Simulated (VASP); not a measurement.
# MnPt3 (Pm-3m) in VASP: single point with r2SCAN

Aim: the single point of MnPt3 with r2SCAN.

Everything below comes from runs of VASP 6.6.1. Logs are shortened: lines on timing, memory, paths and dates and some standing lists are left out, and cuts for length are marked.

## (1) The cell of the first run

The structure is cubic, space group Pm-3m (No. 221). The conventional cell has a = 3.948 Å, b = 3.948 Å, c = 3.948 Å, α = 90.00°, β = 90.00°, γ = 90.00°. Mn (site symmetry m-3m) has 12 Pt at 2.79 Å within 3.7 Å. Within 3.7 Å of Pt (site symmetry 4/mmm) lie 4 Mn at 2.79 Å and 8 Pt at 2.79 Å.

## (2) Single point, r2SCAN, collinear spin, ferromagnetic start (15.38 Å³/atom)

POSCAR reads:

```
MnPt3
1.0
    3.9479477071      0.0000000000      0.0000000000
    0.0000000000      3.9479477071      0.0000000000
    0.0000000000      0.0000000000      3.9479477071
Mn Pt
1 3
Direct
    0.0000000000      0.0000000000      0.0000000000
    0.0000000000      0.5000000000      0.5000000000
    0.5000000000      0.0000000000      0.5000000000
    0.5000000000      0.5000000000      0.0000000000
```

INCAR.step1 reads:

```
PREC     = Accurate       # precision mode
ENCUT    = 520            # plane-wave cutoff, eV
ISMEAR   = 0              # smearing method
SIGMA    = 0.1            # smearing width, eV
LREAL    = F              # projectors in reciprocal space
LASPH    = T              # aspherical terms in the spheres
NELM     = 150            # most SCF steps
ISPIN    = 2              # spin polarisation
MAGMOM   = 4.46 0.21 0.21 0.21 # initial moments
LMAXMIX  = 4              # l up to which the mixer works
NBANDS   = 34             # bands
GGA      = PE             # functional
ALGO     = Normal         # electronic algorithm
EDIFF    = 1E-4           # SCF threshold, eV
LWAVE    = T              # write WAVECAR
LCHARG   = F              # write CHGCAR
```

INCAR.step2 reads:

```
PREC     = Accurate       # precision mode
ENCUT    = 520            # plane-wave cutoff, eV
EDIFF    = 1E-6           # SCF threshold, eV
ISMEAR   = 0              # smearing method
SIGMA    = 0.1            # smearing width, eV
LREAL    = F              # projectors in reciprocal space
LASPH    = T              # aspherical terms in the spheres
NELM     = 150            # most SCF steps
ALGO     = Normal         # electronic algorithm
ISIF     = 2              # what is computed and relaxed
LWAVE    = F              # write WAVECAR
LCHARG   = F              # write CHGCAR
ISPIN    = 2              # spin polarisation
MAGMOM   = 4.46 0.21 0.21 0.21 # initial moments
LORBIT   = 11             # projections on sites
LMAXMIX  = 4              # l up to which the mixer works
METAGGA  = R2SCAN         # meta-GGA
LMIXTAU  = T            
NBANDS   = 34             # bands
ISTART   = 1
```

KPOINTS reads:

```
regular mesh
0
Gamma
  12 12 12
```

Potentials or basis: VASP PAW PBE potentials, release 64 (Mn_pv, Pt).

Started as:

```console
$ cat potpaw_PBE.64/Mn_pv/POTCAR potpaw_PBE.64/Pt/POTCAR > POTCAR
$ cp INCAR.step1 INCAR
$ mpirun -np 1 vasp_std > vasp.out
$ cp INCAR.step2 INCAR
$ mpirun -np 1 vasp_std > vasp.out
```

OUTCAR:

```text
PREC = Accurate
   ENCUT = 520
   EDIFF = 1E-6
   ISMEAR = 0
   LREAL = F
   LASPH = T
   NELM = 150
   ISIF = 2
   ISPIN = 2
   LORBIT = 11
   METAGGA = R2SCAN
   ISTART = 1

 ion  position               nearest neighbor table
   1  0.000  0.000  0.000-   2 2.79   3 2.79   4 2.79   2 2.79   3 2.79   2 2.79   4 2.79   2 2.79
                             3 2.79   4 2.79   3 2.79   4 2.79
   2  0.000  0.500  0.500-   1 2.79   3 2.79   4 2.79   1 2.79   4 2.79   1 2.79   3 2.79   1 2.79
                             3 2.79   4 2.79   4 2.79   3 2.79
   3  0.500  0.000  0.500-   1 2.79   2 2.79   4 2.79   1 2.79   4 2.79   2 2.79   4 2.79   4 2.79
                             1 2.79   2 2.79   1 2.79   2 2.79
   4  0.500  0.500  0.000-   1 2.79   2 2.79   3 2.79   2 2.79   3 2.79   1 2.79   3 2.79   3 2.79
                             1 2.79   2 2.79   2 2.79   1 2.79

  LATTYP: Found a simple cubic cell.
 ALAT       =     3.9479477071

  Lattice vectors:

 A1 = (   3.9479477071,   0.0000000000,   0.0000000000)
 A2 = (   0.0000000000,   3.9479477071,   0.0000000000)
 A3 = (   0.0000000000,   0.0000000000,   3.9479477071)

Analysis of symmetry for initial positions (statically):
=====================================================================
 Subroutine PRICEL returns:
 Original cell was already a primitive cell.

 Routine SETGRP: Setting up the symmetry group for a
 simple cubic supercell.

 Subroutine GETGRP returns: Found 48 space group operations
 (whereof 48 operations were pure point group operations)
 out of a pool of 48 trial point group operations.

The static configuration has the point symmetry O_h .

Analysis of symmetry for dynamics (positions and initial velocities):
=====================================================================
 Subroutine PRICEL returns:
 Original cell was already a primitive cell.

 Routine SETGRP: Setting up the symmetry group for a
 simple cubic supercell.

 Subroutine GETGRP returns: Found 48 space group operations
 (whereof 48 operations were pure point group operations)
 out of a pool of 48 trial point group operations.

The dynamic configuration has the point symmetry O_h .

Analysis of structural, dynamic, and magnetic symmetry:
=====================================================================
 Subroutine PRICEL returns:
 Original cell was already a primitive cell.

 Routine SETGRP: Setting up the symmetry group for a
 simple cubic supercell.

 Subroutine GETGRP returns: Found 48 space group operations
[... 135 lines left out ...]
   IVDW    =     0    specifies the selected vdW correction
   LEPSILON=     F    determine dielectric tensor
   LRPA    =     F    only Hartree local field effects (RPA)
 spin polarized calculation
 Gauss-broadening in eV      SIGMA  =   0.10
  energy-cutoff  :      520.00
  volume of cell :       61.53
 maximum number of plane-waves:      1683
 NGX is ok and might be reduce to    30
   NGX = 15   NGY = 15   NGZ = 15

 number of electron      42.9999995 magnetization       4.6194491

 Free energy of the ion-electron system (eV)
  ---------------------------------------------------
  ext. energy  EPLUGINS =         0.00000000
  ---------------------------------------------------
  free energy    TOTEN  =      -171.37501934 eV

  energy without entropy =     -171.35923399  energy(sigma->0) =     -171.36712667

 E-fermi :   9.6404     XC(G=0): -14.0825

 val. band max:        9.6338116095   @ k =   0.2500   0.1667   0.0000
 cond. band min:       9.6436522926   @ k =   0.0833   0.0833   0.0833
 fundamental gap:      0.0098406831
 Fermi energy:         9.6403928802

 spin component 1

 k-point     1 :       0.0000    0.0000    0.0000
  band No.  band energies     occupation
      1     -42.6793      1.00000
      2     -42.6793      1.00000
      3     -42.6793      1.00000
      4      -0.0322      1.00000
      5       2.8399      1.00000
      6       3.2907      1.00000
[... 853 lines left out ...]
     32      21.5340      0.00000
     33      23.0018      0.00000

 [... further k-points ...]

 spin component 2

 k-point     1 :       0.0000    0.0000    0.0000
  band No.  band energies     occupation
      1     -36.9678      1.00000
      2     -36.9678      1.00000
      3     -36.9678      1.00000
      4      -0.0456      1.00000
      5       2.9508      1.00000
      6       3.7885      1.00000
[... 853 lines left out ...]
     32      22.0731      0.00000
     33      23.7000      0.00000

 [... further k-points ...]

 [bands above 33 left out]

------------------------ aborting loop because EDIFF is reached ----------------------------------------

  FORCE on cell =-STRESS in cart. coord.  units (eV):
  Direction    XX          YY          ZZ          XY          YZ          ZX
  --------------------------------------------------------------------------------------
  -------------------------------------------------------------------------------------
  Total       -2.2545195     -2.2545195     -2.2545195     -0.0000000     -0.0000000      0.0000000
  in kB      -58.7016635    -58.7016635    -58.7016635     -0.0000000     -0.0000000      0.0000000
  external PRESSURE =     -58.7016635 kB  Pullay stress =       0.0000000 kB

 VOLUME and BASIS-vectors are now :
 -----------------------------------------------------------------------------
  energy-cutoff  :      520.00
  volume of cell :       61.53
      direct lattice vectors                 reciprocal lattice vectors
     3.947947707  0.000000000  0.000000000     0.253296161  0.000000000  0.000000000
     0.000000000  3.947947707  0.000000000     0.000000000  0.253296161  0.000000000
     0.000000000  0.000000000  3.947947707     0.000000000  0.000000000  0.253296161

 POSITION                                       TOTAL-FORCE (eV/Angst)
 -----------------------------------------------------------------------------------
      0.00000      0.00000      0.00000         0.000000      0.000000      0.000000
      0.00000      1.97397      1.97397         0.000000      0.000000      0.000000
      1.97397      0.00000      1.97397         0.000000      0.000000      0.000000
      1.97397      1.97397      0.00000         0.000000      0.000000      0.000000
 -----------------------------------------------------------------------------------
    total drift:                                0.000000      0.000000     -0.000000

  FREE ENERGIE OF THE ION-ELECTRON SYSTEM (eV)
  ---------------------------------------------------
  free  energy   TOTEN  =      -171.3750193427 eV

  energy  without entropy=     -171.3592339880  energy(sigma->0) =     -171.36712667

 total charge

# of ion       s       p       d       tot
------------------------------------------
    1        0.294   6.223   4.906  11.423
    2        0.661   0.573   8.046   9.280
    3        0.661   0.573   8.046   9.280
    4        0.661   0.573   8.046   9.280
--------------------------------------------------
tot          2.275   7.943  29.043  39.261

 magnetization (x)

# of ion       s       p       d       tot
------------------------------------------
    1        0.020   0.032   4.028   4.080
    2       -0.024  -0.047   0.221   0.150
    3       -0.024  -0.047   0.221   0.150
    4       -0.024  -0.047   0.221   0.150
--------------------------------------------------
tot         -0.051  -0.108   4.690   4.531
```

OUTCAR.step1:

```text
PREC = Accurate
   ENCUT = 520
   ISMEAR = 0
   LREAL = F
[... 1984 lines left out ...]
      0.00000      0.00000      0.00000         0.000000      0.000000      0.000000
      0.00000      1.97397      1.97397         0.000000      0.000000      0.000000
      1.97397      0.00000      1.97397         0.000000      0.000000      0.000000
      1.97397      1.97397      0.00000         0.000000      0.000000      0.000000
 -----------------------------------------------------------------------------------
    total drift:                                0.000000      0.000000     -0.000000

  FREE ENERGIE OF THE ION-ELECTRON SYSTEM (eV)
  ---------------------------------------------------
  free  energy   TOTEN  =       -28.6991743749 eV

  energy  without entropy=      -28.6822457653  energy(sigma->0) =      -28.69071007
```

It took 7.6 min on 1 thread of Intel Xeon 6975P-C (Granite Rapids), shared host; peak memory 0.38 GiB.

Results:

```
Free energy                                           : -171.3750 eV
Pressure                                              : -5.9 GPa
Net moment                                            : 4.62 μB per cell
Site moments                                          : Mn +4.08; Pt +0.15 μB
Valence electrons inside the program's atomic spheres : Mn 11.42; Pt 9.28
```

Levels at points of the mesh, in eV from the Fermi level:
Spin up:
| k point | band 21 | band 22 | band 23 | band 24 | band 25 | band 26 | band 27 | band 28 |
| --- | --- | --- | --- | --- | --- | --- | --- | --- |
| (0.00, 0.00, 0.00) | 0.01 | 0.50 | 0.50 | 0.50 | 1.95 | 1.95 | 1.95 | 8.35 |
| (0.50, 0.00, 0.00) | -1.92 | -1.66 | -0.85 | -0.70 | 0.50 | 7.66 | 7.66 | 7.68 |
| (0.50, 0.50, 0.00) | -2.10 | -1.70 | -1.55 | 0.29 | 1.37 | 1.92 | 1.92 | 10.80 |
| (0.50, 0.50, 0.50) | -0.34 | -0.34 | -0.34 | 0.02 | 0.05 | 0.05 | 0.05 | 5.22 |
Spin down:
```tsv
k point	band 15	band 16	band 17	band 18	band 19	band 20	band 21	band 22	band 23	band 24
(0.00, 0.00, 0.00)	-0.94	0.29	0.84	0.84	0.84	2.04	2.04	2.04	2.97	2.97
(0.50, 0.00, 0.00)	-2.42	-1.87	-1.87	-1.77	-0.69	0.84	1.72	1.72	2.39	2.54
(0.50, 0.50, 0.00)	-2.40	-2.40	-2.33	-1.47	-1.42	-0.78	2.10	2.10	2.20	2.20
(0.50, 0.50, 0.50)	-1.91	-0.24	-0.24	-0.24	-0.16	0.36	0.36	0.36	2.57	2.57
```

Caveat: the cell stands under tension; the PAW data sets were made with another functional, which shifts forces and pressure a little; spin-orbit coupling is left out, which moves the levels of the heavy elements.
